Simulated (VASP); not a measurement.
# HfTe3 with r2SCAN + rVV10: from relaxation to properties

What structure and properties does r2SCAN + rVV10 give HfTe3, and how near are they to the measured ones? The steps: relaxing cell and atoms (r2SCAN + rVV10), second relaxation, density, ELF and potential (r2SCAN + rVV10), bands along the symmetry lines (r2SCAN + rVV10), density of states (r2SCAN + rVV10) and independent-particle dielectric function (r2SCAN + rVV10). The start is a computed cell from the Materials Project.

Main program and level: VASP 6.6.1; r2SCAN with rVV10; plane waves and PAW (Hf_pv, Te).

The experiments to compare with:

“Coexistence of superconductivity and charge-density wave in the quasi-one-dimensional material HfTe3” (2017, arxiv:1711.10628) reports for HfTe3, monoclinic ZrSe3-type, by powder XRD, Rietveld (single-phase polycrystalline, slow cooled, 295 K): lattice constant a 5.8797 ± 0.0009 Å [measurement temperature not stated, presumably room temperature]; lattice constant b (b, along the chains) 3.8999 ± 0.0009 Å [measurement temperature not stated, presumably room temperature]; lattice constant c 10.0627 ± 0.0003 Å [measurement temperature not stated, presumably room temperature].

## Step 1: The starting structure

Before any relaxation, the start is as follows. It takes space group P2_1/m (No. 11, monoclinic). Conventional cell: a = 5.947 Å, b = 3.985 Å, c = 10.419 Å, α = 90.00°, β = 97.83°, γ = 90.00°. Hf has 8 Te at 2.93 to 3.19 Å nearest. Nearest to Te lie 1 Te at 2.77 Å and 2 Hf at 2.95 Å. Te has 4 Hf at 2.93 to 3.19 Å nearest. Nearest to Te lie 1 Te at 2.77 Å and 2 Hf at 2.97 Å. Farther neighbours and most contacts between anions are not listed.

Structure file:

```xyz
8
Lattice="5.9468 0.0000 0.0000 0.0000 3.9845 0.0000 -1.4191 0.0000 10.3216" Properties=species:S:1:pos:R:3 pbc="T T T"
Hf    1.4826    2.9884    1.6414
Hf    3.0451    0.9961    8.6802
Te    1.6436    2.9884    7.0184
Te    2.8841    0.9961    3.3032
Te    4.4648    2.9884    0.5112
Te    0.0628    0.9961    9.8104
Te    4.4106    2.9884    6.9498
Te    0.1171    0.9961    3.3718
```

## Step 2: Relaxing cell and atoms (r2SCAN + rVV10)

Properties are meant for the cell that this level of theory prefers, so cell and atoms are relaxed first (ISIF = 3) until forces and stress are small; EDIFFG sets the threshold. r2SCAN adds the kinetic-energy density, costs more than a GGA and is run with LASPH. LUSE_VDW switches on a nonlocal correlation term for dispersion.

Input file INCAR:

```
SYSTEM = HfTe3
PREC = Accurate
ENCUT = 400
EDIFF = 1E-06
NELM = 100
ISMEAR = 0
SIGMA = 0.05
LREAL = .FALSE.
ALGO = Normal
METAGGA = R2SCAN
LUSE_VDW = .TRUE.
IVDW_NL = 2
BPARAM = 11.95
CPARAM = 0.0093
LASPH = .TRUE.
NBANDS = 36
LORBIT = 11
LWAVE = .FALSE.
LCHARG = .FALSE.
KPAR = 4
IBRION = 2
NSW = 60
ISIF = 3
EDIFFG = -0.01
```

Input file POSCAR:

```
HfTe3
1.0
    5.9467529013      0.0000000000      0.0000000000
    0.0000000000      3.9845076400      0.0000000000
   -1.4191061618      0.0000000000     10.3215976406
Hf Te
2 6
Direct
    0.2872549200      0.7500000000      0.1590253700
    0.7127450800      0.2500000000      0.8409746300
    0.4386488800      0.7500000000      0.6799736000
    0.5613511200      0.2500000000      0.3200264000
    0.7626237900      0.7500000000      0.0495296300
    0.2373762100      0.2500000000      0.9504703700
    0.9023559000      0.7500000000      0.6733292700
    0.0976441000      0.2500000000      0.3266707300
```

Input file KPOINTS:

```
Automatic mesh
0
Gamma
4 5 2
0 0 0
```

The projector-augmented-wave data sets are Hf_pv and Te (PBE family, release 64).

Run with:

```bash
$ mpirun -np 4 vasp_std
```

The log of the run:

```text
[banner, memory and clock lines left out]
running    4 mpi-ranks, on    1 nodes
 distrk:  each k-point on    1 cores,    4 groups
 distr:  one band on    1 cores,    1 groups

 POSCAR found type information on POSCAR HfTe
 POSCAR found :  2 types and       8 ions
|                                                                             |
|               ----> ADVICE to this user running VASP <----                  |
|                                                                             |
|     You have switched on vdW-DFT.                                           |
|     This routine was written and supplied by Jiri Klimes. We recommend      |
|     that you carefully read and cite the following publications:            |
|       J. Klimes, D.R. Bowler, A. Michelides                                 |
|          J. Phys.: Cond Matt. 22 022201 (2010)                              |
|       J. Klimes, D.R. Bowler, A. Michelides                                 |
|          Phys. Rev. B. 83, 195131 (2011)                                    |
|     and references therein.                                                 |
|                                                                             |

|                                                                             |
|               ----> ADVICE to this user running VASP <----                  |
|                                                                             |
|     You enforced a specific xc type in the INCAR file but a different       |
|     [... a line on the potential file left out ...]
|     I HOPE YOU KNOW WHAT YOU ARE DOING!                                     |
|                                                                             |

 LDA part: xc-table for (None), standard interpolation
 POSCAR, INCAR and KPOINTS ok, starting setup
 FFT: planning ... GRIDC
 FFT: planning ... GRID_SOFT
 FFT: planning ... GRID
 WAVECAR not read
 entering main loop
       N       E                     dE             d eps       ncg     rms          rms(c)
Total rVV10 correction in eV:      1.3392036    78.2973286
Total rVV10 correction in eV:      1.3392036    78.2973286
Total rVV10 correction in eV:      1.3392036    78.2973286
Total rVV10 correction in eV:      1.3392036    78.2973286
DAV:   1     0.426631828409E+02    0.42663E+02   -0.22014E+04  1432   0.111E+03
DAV:   2    -0.237610663766E+03   -0.28027E+03   -0.27315E+03  1588   0.232E+02
DAV:   3    -0.258205968401E+03   -0.20595E+02   -0.20307E+02  1576   0.543E+01
DAV:   4    -0.258742061210E+03   -0.53609E+00   -0.53378E+00  1752   0.100E+01
DAV:   5    -0.258758474594E+03   -0.16413E-01   -0.16402E-01  1856   0.169E+00    0.589E+01
Total rVV10 correction in eV:      1.3365757    78.2973281
Total rVV10 correction in eV:      1.3365757    78.2973281
Total rVV10 correction in eV:      1.3365757    78.2973281
Total rVV10 correction in eV:      1.3365757    78.2973281
DAV:   6    -0.247015098524E+03    0.11743E+02   -0.45561E+00  1672   0.102E+01    0.347E+01
Total rVV10 correction in eV:      1.3502245    78.2973281
Total rVV10 correction in eV:      1.3502245    78.2973281
Total rVV10 correction in eV:      1.3502245    78.2973281
Total rVV10 correction in eV:      1.3502245    78.2973281
DAV:   7    -0.247188928463E+03   -0.17383E+00   -0.23717E+00  1760   0.610E+00    0.786E+00
Total rVV10 correction in eV:      1.3533731    78.2973281
Total rVV10 correction in eV:      1.3533731    78.2973281
Total rVV10 correction in eV:      1.3533731    78.2973281
Total rVV10 correction in eV:      1.3533731    78.2973281
DAV:   8    -0.247122883550E+03    0.66045E-01   -0.41860E-01  1632   0.226E+00    0.187E+00
Total rVV10 correction in eV:      1.3549714    78.2973281
Total rVV10 correction in eV:      1.3549714    78.2973281
Total rVV10 correction in eV:      1.3549714    78.2973281
Total rVV10 correction in eV:      1.3549714    78.2973281
DAV:   9    -0.247118311386E+03    0.45722E-02   -0.60167E-02  1624   0.966E-01    0.769E-01
Total rVV10 correction in eV:      1.3558725    78.2973281
Total rVV10 correction in eV:      1.3558725    78.2973281
Total rVV10 correction in eV:      1.3558725    78.2973281
Total rVV10 correction in eV:      1.3558725    78.2973281
DAV:  10    -0.247118257158E+03    0.54228E-04   -0.76244E-03  1680   0.360E-01    0.482E-01
Total rVV10 correction in eV:      1.3560409    78.2973281
Total rVV10 correction in eV:      1.3560409    78.2973281
Total rVV10 correction in eV:      1.3560409    78.2973281
Total rVV10 correction in eV:      1.3560409    78.2973281
DAV:  11    -0.247118137843E+03    0.11931E-03   -0.14774E-03  1648   0.134E-01    0.265E-01
Total rVV10 correction in eV:      1.3564531    78.2973281
Total rVV10 correction in eV:      1.3564531    78.2973281
Total rVV10 correction in eV:      1.3564531    78.2973281
Total rVV10 correction in eV:      1.3564531    78.2973281
DAV:  12    -0.247118171862E+03   -0.34019E-04   -0.17865E-04  1544   0.567E-02    0.861E-02
Total rVV10 correction in eV:      1.3564806    78.2973281
Total rVV10 correction in eV:      1.3564806    78.2973281
Total rVV10 correction in eV:      1.3564806    78.2973281
Total rVV10 correction in eV:      1.3564806    78.2973281
DAV:  13    -0.247118163864E+03    0.79978E-05   -0.43852E-05  1776   0.231E-02    0.455E-02
Total rVV10 correction in eV:      1.3565263    78.2973281
Total rVV10 correction in eV:      1.3565263    78.2973281
Total rVV10 correction in eV:      1.3565263    78.2973281
Total rVV10 correction in eV:      1.3565263    78.2973281
DAV:  14    -0.247118165704E+03   -0.18397E-05   -0.11322E-05  1644   0.134E-02    0.308E-02
Total rVV10 correction in eV:      1.3565581    78.2973281
Total rVV10 correction in eV:      1.3565581    78.2973281
Total rVV10 correction in eV:      1.3565581    78.2973281
Total rVV10 correction in eV:      1.3565581    78.2973281
DAV:  15    -0.247118165002E+03    0.70201E-06   -0.29332E-06  1344   0.658E-03
Total rVV10 correction in eV:      1.3565571    78.2973281
Total rVV10 correction in eV:      1.3565571    78.2973281
Total rVV10 correction in eV:      1.3565571    78.2973281
Total rVV10 correction in eV:      1.3565571    78.2973281
Total rVV10 correction in eV:      1.3565555    78.2973281
Total rVV10 correction in eV:      1.3565555    78.2973281
Total rVV10 correction in eV:      1.3565555    78.2973281
Total rVV10 correction in eV:      1.3565555    78.2973281
   1 F= -.24711817E+03 E0= -.24711337E+03  d E =-.247118E+03
 curvature:   0.00 expect dE= 0.000E+00 dE for cont linesearch  0.000E+00
 trial: gam= 0.00000 g(F)=  0.194E-01 g(S)=  0.602E-01 ort = 0.000E+00 (trialstep = 0.100E+01)
 search vector abs. value=  0.796E-01
[...]
Total rVV10 correction in eV:      1.3567247    78.2973281
Total rVV10 correction in eV:      1.3567247    78.2973281
Total rVV10 correction in eV:      1.3567247    78.2973281
DAV:   1    -0.247235297210E+03   -0.11713E+00   -0.63335E+00  1296   0.118E+01    0.466E+00
Total rVV10 correction in eV:      1.3461979    78.2973274
Total rVV10 correction in eV:      1.3461979    78.2973274
Total rVV10 correction in eV:      1.3461979    78.2973274
Total rVV10 correction in eV:      1.3461979    78.2973274
DAV:   2    -0.247194637450E+03    0.40660E-01   -0.33767E-01  1620   0.262E+00    0.107E+00
Total rVV10 correction in eV:      1.3406192    78.2973274
Total rVV10 correction in eV:      1.3406192    78.2973274
Total rVV10 correction in eV:      1.3406192    78.2973274
Total rVV10 correction in eV:      1.3406192    78.2973274
DAV:   3    -0.247175295980E+03    0.19341E-01   -0.25488E-02  1580   0.734E-01    0.565E-01
Total rVV10 correction in eV:      1.3355924    78.2973274
Total rVV10 correction in eV:      1.3355924    78.2973274
Total rVV10 correction in eV:      1.3355924    78.2973274
Total rVV10 correction in eV:      1.3355924    78.2973274
DAV:   4    -0.247168590177E+03    0.67058E-02   -0.12423E-02  1656   0.484E-01    0.344E-01
Total rVV10 correction in eV:      1.3340413    78.2973274
Total rVV10 correction in eV:      1.3340413    78.2973274
Total rVV10 correction in eV:      1.3340413    78.2973274
Total rVV10 correction in eV:      1.3340413    78.2973274
DAV:   5    -0.247168261511E+03    0.32867E-03   -0.13900E-03  1728   0.152E-01    0.293E-01
Total rVV10 correction in eV:      1.3327340    78.2973274
Total rVV10 correction in eV:      1.3327340    78.2973274
Total rVV10 correction in eV:      1.3327340    78.2973274
Total rVV10 correction in eV:      1.3327340    78.2973274
DAV:   6    -0.247168227544E+03    0.33967E-04   -0.42028E-04  1620   0.870E-02    0.527E-02
Total rVV10 correction in eV:      1.3323161    78.2973274
Total rVV10 correction in eV:      1.3323161    78.2973274
Total rVV10 correction in eV:      1.3323161    78.2973274
Total rVV10 correction in eV:      1.3323161    78.2973274
DAV:   7    -0.247168242942E+03   -0.15398E-04   -0.67425E-05  1848   0.343E-02    0.343E-02
Total rVV10 correction in eV:      1.3321930    78.2973274
Total rVV10 correction in eV:      1.3321930    78.2973274
Total rVV10 correction in eV:      1.3321930    78.2973274
Total rVV10 correction in eV:      1.3321930    78.2973274
DAV:   8    -0.247168248767E+03   -0.58248E-05   -0.65238E-06  1540   0.117E-02    0.565E-03
Total rVV10 correction in eV:      1.3321626    78.2973274
Total rVV10 correction in eV:      1.3321626    78.2973274
Total rVV10 correction in eV:      1.3321626    78.2973274
Total rVV10 correction in eV:      1.3321626    78.2973274
DAV:   9    -0.247168247997E+03    0.77047E-06   -0.58929E-07   868   0.363E-03
Total rVV10 correction in eV:      1.3321386    78.2973274
Total rVV10 correction in eV:      1.3321386    78.2973274
Total rVV10 correction in eV:      1.3321386    78.2973274
Total rVV10 correction in eV:      1.3321386    78.2973274
Total rVV10 correction in eV:      1.3321474    78.2973274
Total rVV10 correction in eV:      1.3321474    78.2973274
Total rVV10 correction in eV:      1.3321474    78.2973274
Total rVV10 correction in eV:      1.3321474    78.2973274
   2 F= -.24716825E+03 E0= -.24716352E+03  d E =-.500830E-01
[... from here on, the cycles between the ionic steps are left out ...]
   3 F= -.24717055E+03 E0= -.24716610E+03  d E =-.523848E-01
   4 F= -.24719603E+03 E0= -.24719173E+03  d E =-.254780E-01
   5 F= -.24719705E+03 E0= -.24719351E+03  d E =-.265033E-01
   6 F= -.24721113E+03 E0= -.24720941E+03  d E =-.140762E-01
   7 F= -.24721165E+03 E0= -.24720970E+03  d E =-.145969E-01
   8 F= -.24721910E+03 E0= -.24721711E+03  d E =-.744686E-02
   9 F= -.24721958E+03 E0= -.24721746E+03  d E =-.793061E-02
  10 F= -.24722360E+03 E0= -.24722111E+03  d E =-.401693E-02
  11 F= -.24722390E+03 E0= -.24722130E+03  d E =-.432184E-02
  12 F= -.24722684E+03 E0= -.24722406E+03  d E =-.294158E-02
  13 F= -.24723032E+03 E0= -.24722706E+03  d E =-.641813E-02
  14 F= -.24723325E+03 E0= -.24722991E+03  d E =-.293428E-02
  15 F= -.24723394E+03 E0= -.24723053E+03  d E =-.361756E-02
  16 F= -.24723530E+03 E0= -.24723208E+03  d E =-.136029E-02
  17 F= -.24723606E+03 E0= -.24723307E+03  d E =-.211723E-02
  18 F= -.24723606E+03 E0= -.24723310E+03  d E =-.212191E-02
  19 F= -.24723605E+03 E0= -.24723315E+03  d E =0.142024E-04
 trial-energy change:    0.000014  1 .order    0.000018   -0.000540    0.000575
 step:   0.5515(harm=  0.5515)  dis= 0.00058  next Energy=  -247.236191 (dE=-0.131E-03)
 bond charge predicted
       N       E                     dE             d eps       ncg     rms          rms(c)
Total rVV10 correction in eV:      1.2703243    78.2973277
Total rVV10 correction in eV:      1.2703243    78.2973277
Total rVV10 correction in eV:      1.2703243    78.2973277
Total rVV10 correction in eV:      1.2703243    78.2973277
DAV:   1    -0.247236554928E+03   -0.50895E-03   -0.16294E-02  1304   0.574E-01    0.356E-01
Total rVV10 correction in eV:      1.2711741    78.2973277
Total rVV10 correction in eV:      1.2711741    78.2973277
Total rVV10 correction in eV:      1.2711741    78.2973277
Total rVV10 correction in eV:      1.2711741    78.2973277
DAV:   2    -0.247236332904E+03    0.22202E-03   -0.10282E-03  1312   0.146E-01    0.854E-02
Total rVV10 correction in eV:      1.2716089    78.2973277
Total rVV10 correction in eV:      1.2716089    78.2973277
Total rVV10 correction in eV:      1.2716089    78.2973277
Total rVV10 correction in eV:      1.2716089    78.2973277
DAV:   3    -0.247236239922E+03    0.92983E-04   -0.11756E-04  1540   0.484E-02    0.398E-02
Total rVV10 correction in eV:      1.2720326    78.2973277
Total rVV10 correction in eV:      1.2720326    78.2973277
Total rVV10 correction in eV:      1.2720326    78.2973277
Total rVV10 correction in eV:      1.2720326    78.2973277
DAV:   4    -0.247236199135E+03    0.40787E-04   -0.48880E-05  1480   0.311E-02    0.175E-02
Total rVV10 correction in eV:      1.2721444    78.2973277
Total rVV10 correction in eV:      1.2721444    78.2973277
Total rVV10 correction in eV:      1.2721444    78.2973277
Total rVV10 correction in eV:      1.2721444    78.2973277
DAV:   5    -0.247236193509E+03    0.56264E-05   -0.66886E-06  1600   0.106E-02    0.206E-02
Total rVV10 correction in eV:      1.2722153    78.2973277
Total rVV10 correction in eV:      1.2722153    78.2973277
Total rVV10 correction in eV:      1.2722153    78.2973277
Total rVV10 correction in eV:      1.2722153    78.2973277
DAV:   6    -0.247236189972E+03    0.35364E-05   -0.98817E-07   808   0.450E-03    0.829E-03
Total rVV10 correction in eV:      1.2722632    78.2973277
Total rVV10 correction in eV:      1.2722632    78.2973277
Total rVV10 correction in eV:      1.2722632    78.2973277
Total rVV10 correction in eV:      1.2722632    78.2973277
DAV:   7    -0.247236187789E+03    0.21832E-05   -0.86830E-07   748   0.378E-03    0.247E-03
Total rVV10 correction in eV:      1.2722632    78.2973277
Total rVV10 correction in eV:      1.2722632    78.2973277
Total rVV10 correction in eV:      1.2722632    78.2973277
Total rVV10 correction in eV:      1.2722632    78.2973277
DAV:   8    -0.247236187702E+03    0.86869E-07   -0.15505E-07   704   0.196E-03
Total rVV10 correction in eV:      1.2722669    78.2973277
Total rVV10 correction in eV:      1.2722669    78.2973277
Total rVV10 correction in eV:      1.2722669    78.2973277
Total rVV10 correction in eV:      1.2722669    78.2973277
Total rVV10 correction in eV:      1.2722663    78.2973277
Total rVV10 correction in eV:      1.2722663    78.2973277
Total rVV10 correction in eV:      1.2722663    78.2973277
Total rVV10 correction in eV:      1.2722663    78.2973277
  20 F= -.24723619E+03 E0= -.24723326E+03  d E =-.127715E-03
 curvature:  -0.40 expect dE=-0.161E-04 dE for cont linesearch -0.302E-06
 trial: gam= 0.12364 g(F)=  0.170E-04 g(S)=  0.228E-04 ort =-0.228E-04 (trialstep = 0.102E+01)
 search vector abs. value=  0.449E-04
 reached required accuracy - stopping structural energy minimisation
```

Run time: 27 min. Hardware: 4 MPI ranks of Intel Xeon 6975P-C (Granite Rapids), shared host; peak memory 2.5 GiB.

The logs omit lines about the potential files and the build; timing stands in the text.

(Part 1 of 6 ends here.)

[Lines on the potential files, build, host, timing and source positions are cut from VASP's logs without a mark.]

[Logs are printed without paths, hosts, clocks, repeated set-up lines and the standing remarks that a program may print on its own settings, such as how far it seeks lower states.]

[Hosts, paths, dates, database ids (printed as entryN), source tags and the programs' standing remarks are cut or masked in the printed files.]

[A measured line is paired with the nearest computed mode of its activity, which favours agreement.]

[In band tables of VASP the shares of atoms and orbitals are scaled to a sum of 1 inside the atoms' spheres.]
